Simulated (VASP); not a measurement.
# Mg3Au (P6_3/mmc) in VASP: single point with PBEsol

Aim: the single point of Mg3Au with PBEsol.

Everything below comes from runs of VASP 6.6.1. Logs are shortened: lines on timing, memory, paths and dates and some standing lists are left out, and cuts for length are marked.

### Step 1. The crystal as given

The structure is hexagonal, space group P6_3/mmc (No. 194). Conventional cell: a = 4.640 Å, b = 4.640 Å, c = 8.460 Å, α = 90.00°, β = 90.00°, γ = 120.00°. Around Mg (site symmetry 3m) lie 8 Mg at 2.82 to 3.03 Å and 3 Au at 3.03 Å. Mg (site symmetry -6m2) has 3 Au at 2.68 Å and 8 Mg at 2.82 to 3.03 Å as nearest neighbours. Au (site symmetry -6m2) is surrounded by 9 Mg at 2.68 to 3.03 Å.

### Step 2. Single point, PBEsol

Input file INCAR:

```
PREC = Accurate
ENCUT = 520
EDIFF = 1E-6
ISMEAR = -1
SIGMA = 0.1
LREAL = F
LASPH = T
NELM = 60
ALGO = Normal
ISIF = 2
LWAVE = F
LCHARG = F
GGA = PS
NBANDS = 27
```

Input file KPOINTS:

```
regular mesh
0
Gamma
  5 5 3
```

Input file POSCAR:

```
Mg3Au
1.0
    4.6400000000      0.0000000000      0.0000000000
   -2.3200000000      4.0183600000      0.0000000000
    0.0000000000      0.0000000000      8.4600000000
Mg Au
6 2
Direct
    0.3333333333      0.6666666667      0.5830000000
    0.6666666667      0.3333333333      0.0830000000
    0.3333333333      0.6666666667      0.9170000000
    0.6666666667      0.3333333333      0.4170000000
    0.3333333333      0.6666666667      0.2500000000
    0.6666666667      0.3333333333      0.7500000000
    0.0000000000      0.0000000000      0.2500000000
    0.0000000000      0.0000000000      0.7500000000
```

Potentials or basis: VASP PAW PBE potentials, release 64 (Mg, Au).

Started as:

```
$ cat potpaw_PBE.64/Mg/POTCAR potpaw_PBE.64/Au/POTCAR > POTCAR
$ mpirun -np 1 vasp_std > vasp.out
```

OUTCAR:

```text
PREC = Accurate
   ENCUT = 520
   EDIFF = 1E-6
   ISMEAR = -1
   LREAL = F
   LASPH = T
   NELM = 60
   ISIF = 2
   GGA = PS

 ion  position               nearest neighbor table
   1  0.333  0.667  0.583-   5 2.82   3 2.83   4 3.02   4 3.02   4 3.02   8 3.03   6 3.03   8 3.03
                             6 3.03   6 3.03   8 3.03
   2  0.667  0.333  0.083-   6 2.82   4 2.83   3 3.02   3 3.02   3 3.02   7 3.03   5 3.03   7 3.03
                             5 3.03   5 3.03   7 3.03
   3  0.333  0.667  0.917-   5 2.82   1 2.83   2 3.02   2 3.02   2 3.02   8 3.03   6 3.03   8 3.03
                             6 3.03   6 3.03   8 3.03
   4  0.667  0.333  0.417-   6 2.82   2 2.83   1 3.02   1 3.02   1 3.02   7 3.03   5 3.03   7 3.03
                             5 3.03   5 3.03   7 3.03
   5  0.333  0.667  0.250-   7 2.68   7 2.68   7 2.68   1 2.82   3 2.82   2 3.03   4 3.03   2 3.03
                             4 3.03   2 3.03   4 3.03
   6  0.667  0.333  0.750-   8 2.68   8 2.68   8 2.68   2 2.82   4 2.82   3 3.03   1 3.03   3 3.03
                             1 3.03   3 3.03   1 3.03
   7  0.000  0.000  0.250-   5 2.68   5 2.68   5 2.68   2 3.03   4 3.03   4 3.03   2 3.03   4 3.03
                             2 3.03
   8  0.000  0.000  0.750-   6 2.68   6 2.68   6 2.68   1 3.03   3 3.03   1 3.03   3 3.03   1 3.03
                             3 3.03

  LATTYP: Found a hexagonal cell.
 ALAT       =     4.6400000000
 C/A-ratio  =     1.8232758621

  Lattice vectors:

 A1 = (   4.6400000000,   0.0000000000,   0.0000000000)
 A2 = (  -2.3200000000,   4.0183600000,   0.0000000000)
 A3 = (   0.0000000000,   0.0000000000,   8.4600000000)

Analysis of symmetry for initial positions (statically):
=====================================================================
 Subroutine PRICEL returns:
 Original cell was already a primitive cell.

 Routine SETGRP: Setting up the symmetry group for a
 hexagonal supercell.

 Subroutine GETGRP returns: Found 24 space group operations
 (whereof 12 operations were pure point group operations)
 out of a pool of 24 trial point group operations.

The static configuration has the point symmetry D_3d.
 The point group associated with its full space group is D_6h.

Analysis of symmetry for dynamics (positions and initial velocities):
=====================================================================
 Subroutine PRICEL returns:
 Original cell was already a primitive cell.

 Routine SETGRP: Setting up the symmetry group for a
 hexagonal supercell.

 Subroutine GETGRP returns: Found 24 space group operations
 (whereof 12 operations were pure point group operations)
 out of a pool of 24 trial point group operations.

The dynamic configuration has the point symmetry D_3d.
 The point group associated with its full space group is D_6h.

 Subroutine INISYM returns: Found 24 space group operations
 (whereof 12 operations are pure point group operations),
 and found     1 'primitive' translations

----------------------------------------------------------------------------------------

                                     Primitive cell

  volume of cell :     157.7383

  direct lattice vectors                    reciprocal lattice vectors
     4.640000000  0.000000000  0.000000000     0.215517241  0.124428871  0.000000000
    -2.320000000  4.018360000  0.000000000     0.000000000  0.248857743  0.000000000
     0.000000000  0.000000000  8.460000000     0.000000000  0.000000000  0.118203310

  length of vectors
     4.640000000  4.640001842  8.460000000     0.248857842  0.248857743  0.118203310

  position of ions in fractional coordinates (direct lattice)
     0.333333333  0.666666667  0.583000000
     0.666666667  0.333333333  0.083000000
     0.333333333  0.666666667  0.917000000
     0.666666667  0.333333333  0.417000000
     0.333333333  0.666666667  0.250000000
     0.666666667  0.333333333  0.750000000
     0.000000000  0.000000000  0.250000000
     0.000000000  0.000000000  0.750000000

  ion indices of the primitive-cell ions
   primitive index   ion index
                 1           1
                 2           2
                 3           3
                 4           4
                 5           5
                 6           6
                 7           7
                 8           8

----------------------------------------------------------------------------------------

 KPOINTS: regular mesh

Automatic generation of k-mesh.
 Grid dimensions read from file:
 generate k-points for:    5    5    3

 Generating k-lattice:

  Cartesian coordinates                     Fractional coordinates (reciprocal lattice)
     0.043103448  0.024885774  0.000000000     0.200000000  0.000000000  0.000000000
     0.000000000  0.049771549  0.000000000     0.000000000  0.200000000  0.000000000
     0.000000000  0.000000000  0.039401103     0.000000000  0.000000000  0.333333333

  Length of vectors
     0.049771568  0.049771549  0.039401103

  Shift w.r.t. Gamma in fractional coordinates (k-lattice)
     0.000000000  0.000000000  0.000000000

 Subroutine IBZKPT returns following result:
 ===========================================

 Found     10 irreducible k-points:

 Following reciprocal coordinates:
            Coordinates               Weight
  0.000000  0.000000  0.000000      1.000000
  0.200000  0.000000  0.000000      6.000000
  0.400000  0.000000  0.000000      6.000000
  0.200000  0.200000  0.000000      6.000000
  0.400000  0.200000  0.000000      6.000000
  0.000000  0.000000  0.333333      2.000000
  0.200000  0.000000  0.333333     12.000000
  0.400000  0.000000  0.333333     12.000000
  0.200000  0.200000  0.333333     12.000000
  0.400000  0.200000  0.333333     12.000000
   k-points           NKPTS =     10   k-points in BZ     NKDIM =     10   number of bands    NBANDS=     27
   number of dos      NEDOS =    301   number of ions     NIONS =      8
   total plane-waves  NPLWV =  82944
   dimension x,y,z NGX =    36 NGY =   36 NGZ =   64
   dimension x,y,z NGXF=    72 NGYF=   72 NGZF=  128
   ions per type =               6   2
   NGX,Y,Z   is equivalent  to a cutoff of  12.90, 12.90, 12.58 a.u.
   NGXF,Y,Z  is equivalent  to a cutoff of  25.80, 25.80, 25.15 a.u.
 SYSTEM =  unknown system
   PREC   = accura    normal or accurate (medium, high low for compatibility)
   ISTART =      0    job   : 0-new  1-cont  2-samecut
   ICHARG =      2    charge: 1-file 2-atom 10-const
   ISPIN  =      1    spin polarized calculation?
   LNONCOLLINEAR =      F non collinear calculations
   LSORBIT =      F    spin-orbit coupling
   LASPH  =      T    aspherical Exc in radial PAW
   ENCUT  =  520.0 eV  38.22 Ry    6.18 a.u.   8.63  8.63 15.73*2*pi/ulx,y,z
   NELM   =     60;   NELMIN=  2; NELMDL= -5     # of ELM steps
   EDIFF  = 0.1E-05   stopping-criterion for ELM
   LREAL  =      F    real-space projection
   EDIFFG = 0.1E-04   stopping-criterion for IOM
   NSW    =      0    number of steps for IOM
   IBRION =     -1    ionic relax: 0-MD 1-quasi-New 2-CG
   NFREE  =      0    steps in history (QN), initial steepest desc. (CG)
   ISIF   =      2    stress and relaxation
   ISYM   =      2    0-nonsym 1-usesym 2-fastsym
   POTIM  = 0.5000    time-step for ionic-motion
   TEBEG  =    0.0;   TEEND  =   0.0 temperature during run
   PSTRESS=    0.0 pullay stress
   NELECT =      34.0000    total number of electrons
   NUPDOWN=      -1.0000    fix difference up-down
   EMIN   =  10.00;   EMAX   =-10.00  energy-range for DOS
   EFERMI =   0.00;   METHOD = LEGACY
   ISMEAR =    -1;   SIGMA  =   0.10  broadening in eV -4-tet -1-fermi 0-gaus
   EFERMI_NEDOS =   21; number of points for ismear=-14 and -15
   IALGO  =     38    algorithm
   IMIX   =      4    mixing-type and parameters
     AMIX     =   0.40;   BMIX     =  1.00
     AMIX_MAG =   1.60;   BMIX_MAG =  1.00
  volume/ion in A,a.u.               =      19.72       133.06
  Fermi-wavevector in a.u.,A,eV,Ry     =   0.981572  1.854902 13.108985  0.963483
  Thomas-Fermi vector in A             =   2.112589
   LORBIT       =      0    0 simple, 1 ext, 2 COOP (PROOUT), +10 PAW based schemes
   GGA     = PS    functional components
   LHFCALC =     F    Hartree Fock is set to
   AEXX    =    0.0000 exact exchange contribution
   IVDW    =     0    specifies the selected vdW correction
   LEPSILON=     F    determine dielectric tensor
   LRPA    =     F    only Hartree local field effects (RPA)
 non-spin polarized calculation
  energy-cutoff  :      520.00
  volume of cell :      157.74
 maximum number of plane-waves:      4261
 NGX is ok and might be reduce to    36
   NGX = 17   NGY = 17   NGZ = 31

 number of electron      34.0000002 magnetization

 Free energy of the ion-electron system (eV)
  ---------------------------------------------------
  ext. energy  EPLUGINS =         0.00000000
  ---------------------------------------------------
  free energy    TOTEN  =       -19.23464757 eV

  energy without entropy =      -19.14765004  energy(sigma->0) =      -19.19114881

 E-fermi :   4.3518     XC(G=0):  -9.7151

 val. band max:        4.0768441549   @ k =   0.2000   0.2000   0.3333
 cond. band min:       4.3654852561   @ k =   0.2000   0.2000   0.0000
 fundamental gap:      0.2886411011
 Fermi energy:         4.3518486251

 k-point     1 :       0.0000    0.0000    0.0000
  band No.  band energies     occupation
      1      -3.6813      2.00000
      2      -2.5049      2.00000
      3      -0.7001      2.00000
      4      -0.7001      2.00000
      5      -0.6285      2.00000
      6      -0.6285      2.00000
[... 19 lines left out ...]
     26       8.7880      0.00000
     27       8.7892      0.00000

 k-point     2 :       0.2000    0.0000    0.0000
  band No.  band energies     occupation
      1      -3.2778      2.00000
      2      -2.1176      2.00000
      3      -0.7992      2.00000
      4      -0.6866      2.00000
      5      -0.6809      2.00000
      6      -0.5732      2.00000
[... 232 lines left out ...]
 k-point    10 :       0.4000    0.2000    0.3333
  band No.  band energies     occupation
      1      -1.3429      2.00000
      2      -1.0916      2.00000
      3      -0.9318      2.00000
      4      -0.7946      2.00000
      5      -0.4115      2.00000
      6      -0.3411      2.00000
[... 19 lines left out ...]
     26      10.4287      0.00000
     27      10.8747      0.00000

------------------------ aborting loop because EDIFF is reached ----------------------------------------

  FORCE on cell =-STRESS in cart. coord.  units (eV):
  Direction    XX          YY          ZZ          XY          YZ          ZX
  --------------------------------------------------------------------------------------
  -------------------------------------------------------------------------------------
  Total       -0.6070996     -0.6071003     10.1184651      0.0000000      0.0000000      0.0000000
  in kB       -6.1664236     -6.1664302    102.7751298      0.0000000      0.0000000      0.0000000
  external PRESSURE =      30.1474253 kB  Pullay stress =       0.0000000 kB

 VOLUME and BASIS-vectors are now :
 -----------------------------------------------------------------------------
  energy-cutoff  :      520.00
  volume of cell :      157.74
      direct lattice vectors                 reciprocal lattice vectors
     4.640000000  0.000000000  0.000000000     0.215517241  0.124428871  0.000000000
    -2.320000000  4.018360000  0.000000000     0.000000000  0.248857743  0.000000000
     0.000000000  0.000000000  8.460000000     0.000000000  0.000000000  0.118203310

 POSITION                                       TOTAL-FORCE (eV/Angst)
 -----------------------------------------------------------------------------------
     -0.00000      2.67891      4.93218         0.000000      0.000000      0.280035
      2.32000      1.33945      0.70218         0.000000      0.000000      0.280035
     -0.00000      2.67891      7.75782         0.000000      0.000000     -0.280035
      2.32000      1.33945      3.52782         0.000000      0.000000     -0.280035
     -0.00000      2.67891      2.11500        -0.000000     -0.000000     -0.000000
      2.32000      1.33945      6.34500         0.000000      0.000000     -0.000000
      0.00000      0.00000      2.11500         0.000000     -0.000000     -0.000000
      0.00000      0.00000      6.34500        -0.000000      0.000000     -0.000000
 -----------------------------------------------------------------------------------
    total drift:                                0.000000     -0.000000      0.000000

  FREE ENERGIE OF THE ION-ELECTRON SYSTEM (eV)
  ---------------------------------------------------
  free  energy   TOTEN  =       -19.2346475741 eV

  energy  without entropy=      -19.1476500413  energy(sigma->0) =      -19.19114881
```

Run time: 48 s. Hardware: 1 thread of Intel Xeon Platinum 8488C (Sapphire Rapids), shared host; peak memory 0.28 GiB.

Results:

| Quantity | Value |
| --- | --- |
| Free energy | -19.2346 eV |
| Pressure | 3.0 GPa |
| Largest force | 0.280 eV/Å |
| Band gap on the k mesh | none (metal or under the smearing width) |

Forces on the atoms (eV/Å):
```
Mg   0.000  0.000  0.280
Mg   0.000  0.000  0.280
Mg   0.000  0.000 -0.280
Mg   0.000  0.000 -0.280
Mg   0.000  0.000  0.000
Mg   0.000  0.000  0.000
Au   0.000  0.000  0.000
Au   0.000  0.000  0.000
```

Caveat: the PAW data sets were made with another functional, which shifts forces and pressure a little. The run has no spin-orbit coupling, so splittings on Au are missing.
